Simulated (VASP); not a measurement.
## A few sheets of MnBr2 in VASP

Aim: model a few sheets of MnBr2 by a slab and find how far its highest filled level lies below the vacuum.

Calculated with VASP 6.6.1; r2SCAN, spin-polarised from a ferromagnetic start; plane waves and PAW (Br, Mn).

## Step 1: Set-up

The cell holds 6 atoms: 4 Br and 2 Mn. Its edges and angles: a = 3.875 Å, b = 3.875 Å, c = 24.612 Å, α = 90.0°, β = 90.0°, γ = 120.0°. It derives from MnBr2. A few sheets cut from a layered arrangement of the crystal. Vacuum lies along c.

Structure file:

```
Br Mn
1.0
     3.87450    0.00000    0.00000
    -1.93725    3.35542    0.00000
     0.00000    0.00000   24.61198
Br Mn
4 2
Direct
  0.00000 0.00000 0.69527
  0.66667 0.33333 0.57302
  0.33333 0.66667 0.42698
  0.00000 0.00000 0.30473
  0.33333 0.66667 0.63415
  0.66667 0.33333 0.36585
```

## Step 2: Surface relaxation

All atoms relax at the fixed cell.

Input file INCAR:

```
SYSTEM = MnBr2
PREC = Normal
ENCUT = 300
EDIFF = 1E-05
NELM = 120
ISMEAR = 0
SIGMA = 0.05
LREAL = .FALSE.
ALGO = Normal
METAGGA = R2SCAN
LASPH = .TRUE.
NBANDS = 30
ISPIN = 2
MAGMOM = 0 0 0 0 4 4
LMAXMIX = 4
LORBIT = 11
LWAVE = .FALSE.
LCHARG = .FALSE.
KPAR = 2
IBRION = 2
NSW = 40
ISIF = 2
EDIFFG = -0.03
POTIM = 0.4
MAXMIX = 40
IDIPOL = 3
LDIPOL = .TRUE.
DIPOL = 0.5 0.5 0.5
```

Input file POSCAR:

```
MnBr2
1.0
    3.8745004650      0.0000000000      0.0000000000
   -1.9372502330      3.3554158300      0.0000000000
    0.0000000000      0.0000000000     24.6119806511
Br Mn
4 2
Direct
    0.0000000000      0.0000000000      0.6952703600
    0.6666666670      0.3333333330      0.5730218690
    0.3333333330      0.6666666670      0.4269781310
    0.0000000000      0.0000000000      0.3047296400
    0.3333333330      0.6666666670      0.6341461140
    0.6666666670      0.3333333330      0.3658538860
```

Input file KPOINTS:

```
Automatic mesh
0
Gamma
9 9 1
0 0 0
```

The projector-augmented-wave data sets are Br and Mn (PBE family, release 64).

On the command line:

```sh
$ mpirun -np 2 vasp_std
```

Output:

```text
[banner, memory and clock lines left out]
running    2 mpi-ranks, on    1 nodes
 distrk:  each k-point on    1 cores,    2 groups
 distr:  one band on    1 cores,    1 groups

 POSCAR found type information on POSCAR BrMn
 POSCAR found :  2 types and       6 ions
|                                                                             |
|               ----> ADVICE to this user running VASP <----                  |
|                                                                             |
|     You enforced a specific xc type in the INCAR file but a different       |
|     [... a line on the potential file left out ...]
|     I HOPE YOU KNOW WHAT YOU ARE DOING!                                     |
|                                                                             |

 LDA part: xc-table for (None), standard interpolation
 POSCAR, INCAR and KPOINTS ok, starting setup
 FFT: planning ... GRIDC
 FFT: planning ... GRID_SOFT
 FFT: planning ... GRID
 WAVECAR not read
 entering main loop
       N       E                     dE             d eps       ncg     rms          rms(c)
DAV:   1     0.250977343959E+03    0.25098E+03   -0.11355E+04  1440   0.738E+02
DAV:   2    -0.438228050028E+02   -0.29480E+03   -0.27870E+03  1728   0.252E+02
DAV:   3    -0.943739626728E+02   -0.50551E+02   -0.47762E+02  2018   0.993E+01
DAV:   4    -0.972649390655E+02   -0.28910E+01   -0.28784E+01  2000   0.326E+01
DAV:   5    -0.973321165050E+02   -0.67177E-01   -0.67125E-01  1906   0.460E+00    0.171E+01
DAV:   6    -0.899472841596E+02    0.73848E+01   -0.42131E+01  2146   0.658E+01    0.251E+01
DAV:   7    -0.900319109126E+02   -0.84627E-01   -0.13317E+00  2118   0.108E+01    0.181E+01
DAV:   8    -0.898434234714E+02    0.18849E+00   -0.29195E-01  2034   0.975E+00    0.117E+01
DAV:   9    -0.896247083610E+02    0.21872E+00   -0.51594E-01  1982   0.903E+00    0.197E+00
DAV:  10    -0.896301449152E+02   -0.54366E-02   -0.26451E-02  1956   0.130E+00    0.127E+00
DAV:  11    -0.897025570216E+02   -0.72412E-01   -0.16717E-02  1672   0.666E-01    0.949E-01
DAV:  12    -0.898758132888E+02   -0.17326E+00   -0.10153E-01  1654   0.135E+00    0.627E-01
DAV:  13    -0.899226589952E+02   -0.46846E-01   -0.12781E-02  1812   0.508E-01    0.523E-01
DAV:  14    -0.899938993555E+02   -0.71240E-01   -0.49865E-02  1796   0.108E+00    0.327E-01
DAV:  15    -0.900180197794E+02   -0.24120E-01   -0.24835E-02  1826   0.690E-01    0.161E-01
DAV:  16    -0.900214016312E+02   -0.33819E-02   -0.44699E-03  1968   0.375E-01    0.884E-02
DAV:  17    -0.900215530522E+02   -0.15142E-03   -0.39559E-04  1824   0.157E-01    0.271E-02
DAV:  18    -0.900215156732E+02    0.37379E-04   -0.12001E-04  1596   0.784E-02    0.146E-02
DAV:  19    -0.900214304334E+02    0.85240E-04   -0.26191E-05  1512   0.432E-02    0.645E-03
DAV:  20    -0.900214291065E+02    0.13270E-05   -0.78432E-06  1164   0.250E-02
   1 F= -.90021429E+02 E0= -.90021429E+02  d E =-.900214E+02  mag=     9.9974
 curvature:   0.00 expect dE= 0.000E+00 dE for cont linesearch  0.000E+00
 trial: gam= 0.00000 g(F)=  0.394E-05 g(S)=  0.000E+00 ort = 0.000E+00 (trialstep = 0.100E+01)
 search vector abs. value=  0.394E-05
 reached required accuracy - stopping structural energy minimisation
```

It took 4.2 min on 2 MPI ranks of Intel Xeon Platinum 8375C at 2.90GHz (Ice Lake), shared host; peak memory 0.47 GiB; 8.3 min of CPU time.

Lines that name or quote the potential files are left out of all logs, and their timing lines are given in words.

OUTCAR, selected parts (step 2):

```text
ion  position               nearest neighbor table
   1  0.000  0.000  0.695-   5 2.70   5 2.70   5 2.70
   2  0.667  0.333  0.573-   5 2.70   5 2.70   5 2.70
   3  0.333  0.667  0.427-   6 2.70   6 2.70   6 2.70
   4  0.000  0.000  0.305-   6 2.70   6 2.70   6 2.70
   5  0.333  0.667  0.634-   2 2.70   2 2.70   2 2.70   1 2.70   1 2.70   1 2.70
   6  0.667  0.333  0.366-   3 2.70   3 2.70   3 2.70   4 2.70   4 2.70   4 2.70

  LATTYP: Found a hexagonal cell.
 ALAT       =     3.8745004650
 C/A-ratio  =     6.3522977668

 Subroutine GETGRP returns: Found 12 space group operations
 (whereof 12 operations were pure point group operations)

The static configuration has the point symmetry D_3d.

 Found     12 irreducible k-points:

   k-points           NKPTS =     12   k-points in BZ     NKDIM =     12   number of bands    NBANDS=     30

   dimension x,y,z NGX =    16 NGY =   16 NGZ =  108
   dimension x,y,z NGXF=    32 NGYF=   32 NGZF=  216

   ENCUT  =  300.0 eV  22.05 Ry    4.70 a.u.   5.47  5.47 34.76*2*pi/ulx,y,z

   NELECT =      42.0000    total number of electrons

 k-points in reciprocal lattice and weights: Automatic mesh
   0.00000000  0.00000000  0.00000000       0.012
   0.11111111  0.00000000  0.00000000       0.074
   0.22222222  0.00000000  0.00000000       0.074
   0.33333333  0.00000000  0.00000000       0.074
   0.44444444  0.00000000  0.00000000       0.074
   0.11111111  0.11111111  0.00000000       0.074
   0.22222222  0.11111111  0.00000000       0.148
   0.33333333  0.11111111  0.00000000       0.148
   0.44444444  0.11111111  0.00000000       0.074
   0.22222222  0.22222222  0.00000000       0.074
   0.33333333  0.22222222  0.00000000       0.148
   0.33333333  0.33333333  0.00000000       0.025

 dipolmoment           0.000000      0.000000      0.000000 electrons x Angstroem

 average (electrostatic) potential at core
       1 -72.2914       2 -72.2898       3 -72.2898       4 -72.2914       5 -56.7828
       6 -56.7828

 E-fermi :  -2.5208

 spin component 1
 k-point     1 :       0.0000    0.0000    0.0000
  band No.  band energies     occupation
    ...
     22      -4.0874      1.00000
     23      -2.8043      1.00000
     24      -2.8038      1.00000
     25      -2.7833      1.00000
     26      -2.7829      1.00000
     27       1.0835      0.00000
     28       1.6058      0.00000
     29       2.6714      0.00000
     30       2.6729      0.00000

 k-point     2 :       0.1111    0.0000    0.0000
  band No.  band energies     occupation
    ...
     22      -4.1171      1.00000
     23      -3.1137      1.00000
     24      -3.0852      1.00000
     25      -2.8585      1.00000
     26      -2.8316      1.00000
     27       1.5435      0.00000
     28       1.9804      0.00000
     29       3.1725      0.00000
     30       3.1950      0.00000

 k-point     3 :       0.2222    0.0000    0.0000
  band No.  band energies     occupation
    ...
     22      -4.2753      1.00000
     23      -3.5346      1.00000
     24      -3.3277      1.00000
     25      -2.9382      1.00000
     26      -2.9006      1.00000
     27       2.3430      0.00000
     28       2.4853      0.00000
     29       3.4327      0.00000
     30       3.7375      0.00000

 k-point     4 :       0.3333    0.0000    0.0000
  band No.  band energies     occupation
    ...
     22      -4.5406      1.00000
     23      -3.3955      1.00000
     24      -3.1702      1.00000
     25      -2.9613      1.00000
     26      -2.9146      1.00000
     27       2.1653      0.00000
     28       2.3398      0.00000
     29       3.3195      0.00000
     30       3.7350      0.00000

 k-point     5 :       0.4444    0.0000    0.0000
  band No.  band energies     occupation
    ...
     22      -4.8376      1.00000
     23      -3.1976      1.00000
     24      -3.0245      1.00000
     25      -2.9560      1.00000
     26      -2.9043      1.00000
     27       1.7662      0.00000
     28       2.0472      0.00000
     29       3.2486      0.00000
     30       3.6105      0.00000

 k-point     6 :       0.1111    0.1111    0.0000
  band No.  band energies     occupation
    ...
     22      -4.1594      1.00000
     23      -3.3421      1.00000
     24      -3.2376      1.00000
     25      -3.0411      1.00000
     26      -2.9865      1.00000
     27       2.1922      0.00000
     28       2.4533      0.00000
     29       3.9005      0.00000
     30       3.9079      0.00000

  Total       -0.1690336     -0.1690336     -0.0791837      0.0000000      0.0000000      0.0000000
  in kB       -0.8463986     -0.8463986     -0.3964949      0.0000000      0.0000000      0.0000000
  external PRESSURE =      -0.6964307 kB  Pullay stress =       0.0000000 kB

  energy-cutoff  :      300.00
  volume of cell :      319.97
      direct lattice vectors                 reciprocal lattice vectors
     3.874500465  0.000000000  0.000000000     0.258097788  0.149012827  0.000000000
    -1.937250233  3.355415830  0.000000000     0.000000000  0.298025655  0.000000000
     0.000000000  0.000000000 24.611980651     0.000000000  0.000000000  0.040630619

 POSITION                                       TOTAL-FORCE (eV/Angst)
 -----------------------------------------------------------------------------------
      0.00000      0.00000     17.11198        -0.000000      0.000000     -0.001347
      1.93725      1.11847     14.10320        -0.000000     -0.000000     -0.006224
     -0.00000      2.23694     10.50878        -0.000000      0.000000      0.006224
      0.00000      0.00000      7.50000        -0.000000     -0.000000      0.001347
     -0.00000      2.23694     15.60759        -0.000000      0.000000     -0.003238
      1.93725      1.11847      9.00439         0.000000     -0.000000      0.003238
 -----------------------------------------------------------------------------------
    total drift:                                0.000000      0.000000      0.000000

  FREE ENERGIE OF THE ION-ELECTRON SYSTEM (eV)
  ---------------------------------------------------
  free  energy   TOTEN  =       -90.0214291065 eV

  energy  without entropy=      -90.0214291065  energy(sigma->0) =      -90.02142911

 reached required accuracy - stopping structural energy minimisation

 vacuum level on the upper side and lower side of the slab         3.628         3.628

 total charge
# of ion       s       p       d       tot
------------------------------------------
    1        1.604   3.297   0.017   4.917
    2        1.605   3.295   0.017   4.917
    3        1.605   3.295   0.017   4.917
    4        1.604   3.297   0.017   4.917
    5        0.193   0.189   4.872   5.255
    6        0.193   0.189   4.872   5.255
--------------------------------------------------
tot          6.806  13.561   9.811  30.178

 magnetization (x)
# of ion       s       p       d       tot
------------------------------------------
    1        0.008   0.069   0.005   0.083
    2        0.008   0.069   0.005   0.083
    3        0.008   0.069   0.005   0.083
    4        0.008   0.069   0.005   0.083
    5        0.040   0.025   4.449   4.514
    6        0.040   0.025   4.449   4.514
--------------------------------------------------
tot          0.113   0.325   8.919   9.358

[... 6 further parts left out ...]
```

CONTCAR:

```
MnBr2
   1.00000000000000
     3.8745004650000001    0.0000000000000000    0.0000000000000000
    -1.9372502330000001    3.3554158300000001    0.0000000000000000
     0.0000000000000000    0.0000000000000000   24.6119806511000014
  Br              Mn
     4     2
Direct
     0.0000000000000000    0.0000000000000000    0.6952703600000021
     0.6666666670000012    0.3333333329999988    0.5730218690000015
     0.3333333329999988    0.6666666670000012    0.4269781309999985
     0.0000000000000000    0.0000000000000000    0.3047296399999979
     0.3333333329999988    0.6666666670000012    0.6341461140000035
     0.6666666670000012    0.3333333329999988    0.3658538859999965
```

The magnetic state follows from one typed start and may not be the lowest. The gap is read on the k-mesh alone, so it is an upper bound where the band edges lie off the mesh. The PAW data sets were made with PBE, which is usual practice but a small mismatch for other functionals. The data set Mn keeps the semicore shell frozen, which is cheaper and a little less accurate. The run keeps the 12 symmetry operations of its start, so it cannot find a distortion of lower symmetry.

Hardly anything moved in the relaxation; the energy changed by under 0.2 meV an atom.

This step gave:

```
electronic cycles                                 : 20
electrons                                         : 42
free energy (TOTEN)                               : -90.0214 eV
Fermi energy                                      : -2.521 eV
moment of the cell, from the last line of the log : 9.997 μB
labelled metallic, from the levels on this mesh   : no
dipole moment                                     : 0, 0, 0 e·Å
gap on the k-mesh                                 : 2.639 eV
least direct gap on the k-mesh                    : 2.761 eV
```

Spin moment in the PAW sphere by atom:

```csv
atom,spin moment in the PAW sphere (μB)
Br1,0.08
Br2,0.08
Br3,0.08
Br4,0.08
Mn5,4.51
Mn6,4.51
```

The start already met the threshold, so nothing moved, which says little where the restoring forces are soft.

Only the dipole across the slab is computed (IDIPOL = 3); zeros along the plane are no results.

(Part 1 of 3 ends here.)

[Lines on the potential files, build, host, timing and source positions are cut from VASP's logs without a mark.]

[Logs are printed without paths, hosts, clocks, repeated set-up lines and the standing remarks that a program may print on its own settings, such as how far it seeks lower states.]

[Hosts, paths, dates, database ids (printed as entryN), source tags and the programs' standing remarks are cut or masked in the printed files.]

[In band tables of VASP the shares of atoms and orbitals are scaled to a sum of 1 inside the atoms' spheres.]

[Runs that stopped without an error message from VASP are left out.]
